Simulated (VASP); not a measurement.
# NaMoO2 (R-3m) in VASP: single point with r2SCAN

Aim: the single point of NaMoO2 with r2SCAN.

All numbers are computed with VASP 6.6.1; they aren't measurements. Logs are shortened: lines on timing, memory, paths and dates and some standing lists are left out, and cuts for length are marked.

### 1 The cell of the first run

The structure is trigonal, space group R-3m (No. 166). Conventional cell: a = 3.234 Å, b = 3.234 Å, c = 15.658 Å, α = 90.00°, β = 90.00°, γ = 120.00°. Within 3.3 Å of Na (site symmetry -3m) lie 6 O at 2.42 Å and 6 Mo at 3.21 Å and 6 Na at 3.23 Å. Mo (site symmetry -3m) has 6 O at 2.15 Å within 2.8 Å. Within 2.9 Å of O (site symmetry 3m) lie 3 Mo at 2.15 Å and 3 Na at 2.42 Å and 3 O at 2.84 Å.

### 2 Single point, r2SCAN, collinear spin

POSCAR reads:

```
NaMoO2
1.0
    1.6167753980     -2.8003371340      0.0000000000
    3.2335507960      0.0000000000      0.0000000000
    1.6167753980     -0.9334457120     10.4386336200
Na Mo O
2 2 4
Direct
    0.7500000000      0.7500000000      0.7500000000
    0.2500000000      0.2500000000      0.2500000000
    0.0000000000      0.0000000000      0.0000000000
    0.5000000000      0.5000000000      0.5000000000
    0.8674480250      0.8674480250      0.3976559250
    0.3674480250      0.3674480250      0.8976559250
    0.6325519750      0.6325519750      0.1023440750
    0.1325519750      0.1325519750      0.6023440750
```

INCAR.step1 reads:

```
SYSTEM = NaMoO2
PREC = Accurate ; ENCUT = 520
ISMEAR = -1 ; SIGMA = 0.05
LREAL = .FALSE. ; LASPH = .TRUE.
NELM = 150 ; ISPIN = 2
MAGMOM = 0 0 2 2 0 0 0 0 ; LMAXMIX = 4
NBANDS = 47 ; GGA = PE
ALGO = Normal ; EDIFF = 1E-4
LWAVE = .TRUE. ; LCHARG = .FALSE.
KPAR = 4
```

INCAR.step2 reads:

```
SYSTEM = NaMoO2
PREC = Accurate ; ENCUT = 520
EDIFF = 1E-6 ; ISMEAR = -1
SIGMA = 0.05 ; LREAL = .FALSE.
LASPH = .TRUE. ; NELM = 150
ALGO = Normal ; ISIF = 2
LWAVE = .FALSE. ; LCHARG = .FALSE.
ISPIN = 2 ; MAGMOM = 0 0 2 2 0 0 0 0
LORBIT = 11 ; LMAXMIX = 4
METAGGA = R2SCAN ; LMIXTAU = .TRUE.
NBANDS = 47 ; ISTART = 1
KPAR = 4
```

KPOINTS reads:

```
Automatic mesh
0
G
  9 9 9
  0 0 0
```

Potentials or basis: VASP PAW PBE potentials, release 64 (Na_pv, Mo_sv, O).

The run is started by

```
$ cat potpaw_PBE.64/Na_pv/POTCAR potpaw_PBE.64/Mo_sv/POTCAR potpaw_PBE.64/O/POTCAR > POTCAR
$ cp INCAR.step1 INCAR
$ mpirun -np 4 vasp_std > vasp.out
$ cp INCAR.step2 INCAR
$ mpirun -np 4 vasp_std > vasp.out
```

OUTCAR:

```text
SYSTEM = NaMoO2
   PREC = Accurate
   ENCUT = 520
   EDIFF = 1E-6
   ISMEAR = -1
   LREAL = .FALSE.
   LASPH = .TRUE.
   NELM = 150
   ISIF = 2
   ISPIN = 2
   LORBIT = 11
   METAGGA = R2SCAN
   ISTART = 1

 ion  position               nearest neighbor table
   1  0.750  0.750  0.750-
   2  0.250  0.250  0.250-
   3  0.000  0.000  0.000-   7 2.15   6 2.15   7 2.15   6 2.15   7 2.15   6 2.15
   4  0.500  0.500  0.500-   8 2.15   5 2.15   8 2.15   5 2.15   8 2.15   5 2.15
   5  0.867  0.867  0.398-   4 2.15   4 2.15   4 2.15
   6  0.367  0.367  0.898-   3 2.15   3 2.15   3 2.15
   7  0.633  0.633  0.102-   3 2.15   3 2.15   3 2.15
   8  0.133  0.133  0.602-   4 2.15   4 2.15   4 2.15

  LATTYP: Found a trigonal (rhomboedric) cell.
 ALAT       =    10.6042611923
 COS(alpha) =     0.9535090364

  Lattice vectors:

 A1 = (  -0.0000000000,   1.8668914220,  10.4386336200)
 A2 = (  -1.6167753980,  -0.9334457120,  10.4386336200)
 A3 = (   1.6167753980,  -0.9334457120,  10.4386336200)

Analysis of symmetry for initial positions (statically):
=====================================================================
 Subroutine PRICEL returns following result:

  LATTYP: Found a trigonal (rhomboedric) cell.
 ALAT       =     5.5431535741
 COS(alpha) =     0.8298564234
[... 12 lines left out ...]
 Subroutine GETGRP returns: Found 12 space group operations
 (whereof 12 operations were pure point group operations)
 out of a pool of 12 trial point group operations.

The static configuration has the point symmetry D_3d.

Analysis of symmetry for dynamics (positions and initial velocities):
=====================================================================
 Subroutine PRICEL returns following result:

  LATTYP: Found a trigonal (rhomboedric) cell.
 ALAT       =     5.5431535741
 COS(alpha) =     0.8298564234
[... 12 lines left out ...]
 Subroutine GETGRP returns: Found 12 space group operations
 (whereof 12 operations were pure point group operations)
 out of a pool of 12 trial point group operations.

The dynamic configuration has the point symmetry D_3d.

Analysis of structural, dynamic, and magnetic symmetry:
=====================================================================
 Subroutine PRICEL returns following result:

  LATTYP: Found a trigonal (rhomboedric) cell.
 ALAT       =     5.5431535741
 COS(alpha) =     0.8298564234
[... 12 lines left out ...]
 Subroutine GETGRP returns: Found 12 space group operations
 (whereof 12 operations were pure point group operations)
 out of a pool of 12 trial point group operations.

The overall configuration has the point symmetry D_3d.

 Subroutine INISYM returns: Found 12 space group operations
 (whereof 12 operations are pure point group operations),
 and found     2 'primitive' translations

----------------------------------------------------------------------------------------

                                     Primitive cell

  volume of cell :      47.2611

  direct lattice vectors                    reciprocal lattice vectors
    -1.616775398 -0.933445711 -5.219316810    -0.309257551 -0.178549930 -0.063865319
     0.000000000  1.866891423 -5.219316810     0.000000000  0.357099861 -0.063865319
     1.616775398 -0.933445711 -5.219316810     0.309257551 -0.178549930 -0.063865319

  length of vectors
     5.543153574  5.543153574  5.543153574     0.362765888  0.362765888  0.362765888

  position of ions in fractional coordinates (direct lattice)
     0.500000000  0.500000000  0.500000000
     0.000000000  0.000000000  0.000000000
     0.734896050  0.734896050  0.734896050
     0.265103950  0.265103950  0.265103950

  ion indices of the primitive-cell ions
   primitive index   ion index
                 1           1
                 2           3
                 3           5
                 4           7

----------------------------------------------------------------------------------------

 KPOINTS: Automatic mesh

Automatic generation of k-mesh.
 Grid dimensions read from file:
 generate k-points for:    9    9    9

[... 46 lines left out ...]
   number of dos      NEDOS =    301   number of ions     NIONS =      8
   total plane-waves  NPLWV =  46080
   dimension x,y,z NGX =    24 NGY =   24 NGZ =   80
   dimension x,y,z NGXF=    48 NGYF=   48 NGZF=  160
   ions per type =               2   2   4
   NGX,Y,Z   is equivalent  to a cutoff of  12.34, 12.34, 12.54 a.u.
   NGXF,Y,Z  is equivalent  to a cutoff of  24.68, 24.68, 25.08 a.u.
 SYSTEM =  NaMoO2
   PREC   = accura    normal or accurate (medium, high low for compatibility)
   ISTART =      1    job   : 0-new  1-cont  2-samecut
   ICHARG =      0    charge: 1-file 2-atom 10-const
   ISPIN  =      2    spin polarized calculation?
   LNONCOLLINEAR =      F non collinear calculations
   LSORBIT =      F    spin-orbit coupling
   LASPH  =      T    aspherical Exc in radial PAW
   ENCUT  =  520.0 eV  38.22 Ry    6.18 a.u.   6.01  6.01 19.72*2*pi/ulx,y,z
   NELM   =    150;   NELMIN=  2; NELMDL=  0     # of ELM steps
   EDIFF  = 0.1E-05   stopping-criterion for ELM
   LREAL  =      F    real-space projection
   EDIFFG = 0.1E-04   stopping-criterion for IOM
   NSW    =      0    number of steps for IOM
   IBRION =     -1    ionic relax: 0-MD 1-quasi-New 2-CG
   NFREE  =      0    steps in history (QN), initial steepest desc. (CG)
   ISIF   =      2    stress and relaxation
   ISYM   =      2    0-nonsym 1-usesym 2-fastsym
   POTIM  = 0.5000    time-step for ionic-motion
   TEBEG  =    0.0;   TEEND  =   0.0 temperature during run
   PSTRESS=    0.0 pullay stress
   NELECT =      66.0000    total number of electrons
   NUPDOWN=      -1.0000    fix difference up-down
   EMIN   =  10.00;   EMAX   =-10.00  energy-range for DOS
   EFERMI =   0.00;   METHOD = LEGACY
   ISMEAR =    -1;   SIGMA  =   0.05  broadening in eV -4-tet -1-fermi 0-gaus
   EFERMI_NEDOS =   21; number of points for ismear=-14 and -15
   IALGO  =     38    algorithm
   IMIX   =      4    mixing-type and parameters
     AMIX     =   0.40;   BMIX     =  1.00
     AMIX_MAG =   1.60;   BMIX_MAG =  1.00
  volume/ion in A,a.u.               =      11.82        79.73
  Fermi-wavevector in a.u.,A,eV,Ry     =   1.452373  2.744588 28.699969  2.109388
  Thomas-Fermi vector in A             =   2.569763
   LORBIT       =     11    0 simple, 1 ext, 2 COOP (PROOUT), +10 PAW based schemes
   METAGGA = R2SCAN    functional components
   LHFCALC =     F    Hartree Fock is set to
   AEXX    =    0.0000 exact exchange contribution
   IVDW    =     0    specifies the selected vdW correction
   LEPSILON=     F    determine dielectric tensor
   LRPA    =     F    only Hartree local field effects (RPA)
 spin polarized calculation
  energy-cutoff  :      520.00
  volume of cell :       94.52
 maximum number of plane-waves:      2579
   NGX = 13   NGY = 13   NGZ = 39

 number of electron      66.0000007 magnetization       2.0299661

 Free energy of the ion-electron system (eV)
  ---------------------------------------------------
  ext. energy  EPLUGINS =         0.00000000
  ---------------------------------------------------
  free energy    TOTEN  =       -96.35426991 eV

  energy without entropy =      -96.35001959  energy(sigma->0) =      -96.35214475

 E-fermi :   7.2637     XC(G=0): -11.7968

 val. band max:        7.1973526531   @ k =   0.0000   0.0000   0.0000
 cond. band min:       7.3162450623   @ k =  -0.3333   0.3333  -0.0000
 fundamental gap:      0.1188924092
 Fermi energy:         7.2637444118

 spin component 1

 k-point     1 :       0.0000    0.0000    0.0000
  band No.  band energies     occupation
      1     -56.9586      1.00000
      2     -56.9585      1.00000
      3     -30.4847      1.00000
      4     -30.4847      1.00000
      5     -30.4847      1.00000
      6     -30.4847      1.00000
[... 1141 lines left out ...]
     44      15.0903      0.00000
     45      15.5954      0.00000

 [... further k-points ...]

 spin component 2

 k-point     1 :       0.0000    0.0000    0.0000
  band No.  band energies     occupation
      1     -56.2243      1.00000
      2     -56.2243      1.00000
      3     -29.9050      1.00000
      4     -29.9048      1.00000
      5     -29.2546      1.00000
      6     -29.2546      1.00000
[... 1141 lines left out ...]
     44      15.2862      0.00000
     45      15.7005      0.00000

 [... further k-points ...]

 [bands above 45 left out]

------------------------ aborting loop because EDIFF is reached ----------------------------------------

  FORCE on cell =-STRESS in cart. coord.  units (eV):
  Direction    XX          YY          ZZ          XY          YZ          ZX
  --------------------------------------------------------------------------------------
  -------------------------------------------------------------------------------------
  Total       -3.9078856     -3.9078856      1.4616109      0.0000000     -0.0000000      0.0000000
  in kB      -66.2397617    -66.2397617     24.7747158      0.0000000     -0.0000000      0.0000000
  external PRESSURE =     -35.9016025 kB  Pullay stress =       0.0000000 kB

 VOLUME and BASIS-vectors are now :
 -----------------------------------------------------------------------------
  energy-cutoff  :      520.00
  volume of cell :       94.52
      direct lattice vectors                 reciprocal lattice vectors
     1.616775398 -2.800337134  0.000000000     0.000000000 -0.357099861 -0.031932660
     3.233550796  0.000000000  0.000000000     0.309257551  0.178549930 -0.031932660
     1.616775398 -0.933445712 10.438633620     0.000000000  0.000000000  0.095797979

 POSITION                                       TOTAL-FORCE (eV/Angst)
 -----------------------------------------------------------------------------------
      4.85033     -2.80034      7.82898         0.000000      0.000000      0.000000
      1.61678     -0.93345      2.60966         0.000000     -0.000000      0.000000
      0.00000      0.00000      0.00000         0.000000     -0.000000      0.000000
      3.23355     -1.86689      5.21932         0.000000     -0.000000      0.000000
      4.85033     -2.80034      4.15098        -0.000000      0.000000     -0.398261
      3.23355     -1.86689      9.37030        -0.000000      0.000000     -0.398261
      3.23355     -1.86689      1.06833         0.000000     -0.000000      0.398261
      1.61678     -0.93345      6.28765         0.000000     -0.000000      0.398261
 -----------------------------------------------------------------------------------
    total drift:                                0.000000     -0.000000     -0.000000

  FREE ENERGIE OF THE ION-ELECTRON SYSTEM (eV)
  ---------------------------------------------------
  free  energy   TOTEN  =       -96.3542699080 eV

  energy  without entropy=      -96.3500195894  energy(sigma->0) =      -96.35214475

 total charge

# of ion       s       p       d       tot
------------------------------------------
    1        0.048   5.996   0.000   6.044
    2        0.048   5.996   0.000   6.044
    3        2.240   6.156   3.751  12.147
    4        2.240   6.156   3.751  12.147
    5        1.557   3.485   0.000   5.041
    6        1.557   3.485   0.000   5.041
    7        1.557   3.485   0.000   5.041
    8        1.557   3.485   0.000   5.041
--------------------------------------------------
tot         10.804  38.241   7.503  56.547

 magnetization (x)

# of ion       s       p       d       tot
------------------------------------------
    1        0.000  -0.001   0.000  -0.000
    2        0.000  -0.001   0.000  -0.000
    3        0.001   0.007   0.879   0.887
    4        0.001   0.007   0.879   0.887
    5        0.001   0.035   0.000   0.036
    6        0.001   0.035   0.000   0.036
    7        0.001   0.035   0.000   0.036
    8        0.001   0.035   0.000   0.036
--------------------------------------------------
tot          0.005   0.152   1.759   1.916
```

Run time: 6.1 min. Hardware: 4 MPI ranks of Intel Xeon 6975P-C (Granite Rapids), shared host; peak memory 0.63 GiB.

What came out:

```yaml
Free_energy: -96.3543 eV
Pressure: -3.6 GPa
Largest_force: 0.398 eV/Å
Band_gap_on_the_k_mesh: 0.12 eV
Net_moment: 2.03 μB per cell
Site_moments: Na -0.00; Mo +0.89; O +0.04 μB
Valence_electrons_inside_the_program's_atomic_spheres: Na 6.04; Mo 12.15; O 5.04
```

Forces on the atoms (eV/Å):
```
Na   0.000  0.000  0.000
Na   0.000  0.000  0.000
Mo   0.000  0.000  0.000
Mo   0.000  0.000  0.000
O    0.000  0.000 -0.398
O    0.000  0.000 -0.398
O    0.000  0.000  0.398
O    0.000  0.000  0.398
```

Stress tensor (GPa, compression positive):
```
-6.62  0.00  0.00
 0.00 -6.62  0.00
 0.00  0.00  2.48
```

Caveat: the cell stands under tension; the PAW data sets were made with another functional, which shifts forces and pressure a little; an odd mesh through Γ misses points on the zone boundary, where band edges can lie.
